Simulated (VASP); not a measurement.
# GaNi: single point with PBE

GaNi:

```
CELL_PARAMETERS angstrom
2.91810 0.00000 0.00000
0.00000 2.91810 0.00000
0.00000 0.00000 2.91810
ATOMIC_POSITIONS crystal
Ga 0.00000 0.00000 0.00000
Ni 0.50000 0.50000 0.50000
```

```json
{
  "Program": "VASP 6.6.1",
  "Task": "single point",
  "Functional": "PBE",
  "Potentials or basis": "VASP PAW PBE potentials, release 64 (Ga_d, Ni)",
  "Cutoff": "520 eV",
  "k mesh": "14 × 14 × 14",
  "Occupations": "gaussian, width 0.1 eV",
  "Spin": "no spin polarisation"
}
```

The pressure is 0.3 GPa and the band gap on the k mesh is none (metal or under the smearing width).

Levels at points of the mesh, in eV from the Fermi level:
```tsv
k point	band 8	band 9	band 10	band 11	band 12	band 13	band 14	band 15	band 16	band 17
(0.00, 0.00, 0.00)	-2.78	-1.36	-1.36	-1.36	4.84	4.84	4.84	10.37	10.37	11.12
(0.50, 0.00, 0.00)	-2.59	-2.16	-2.16	-1.36	-0.62	9.92	9.92	11.43	11.87	11.87
(0.50, 0.50, 0.00)	-3.18	-2.75	-1.75	-1.75	-0.93	1.32	2.22	11.10	14.69	14.69
(0.50, 0.50, 0.50)	-4.09	-0.90	-0.90	0.32	3.44	3.44	3.44	3.96	3.96	3.96
```

Run time: 13 s on 1 thread of Intel(R) Xeon(R) 6975P-C (Granite Rapids) (shared host), peak memory 0.18 GiB.

Spin polarisation is off, so any magnetic state and its effect on volume and gap are missing.
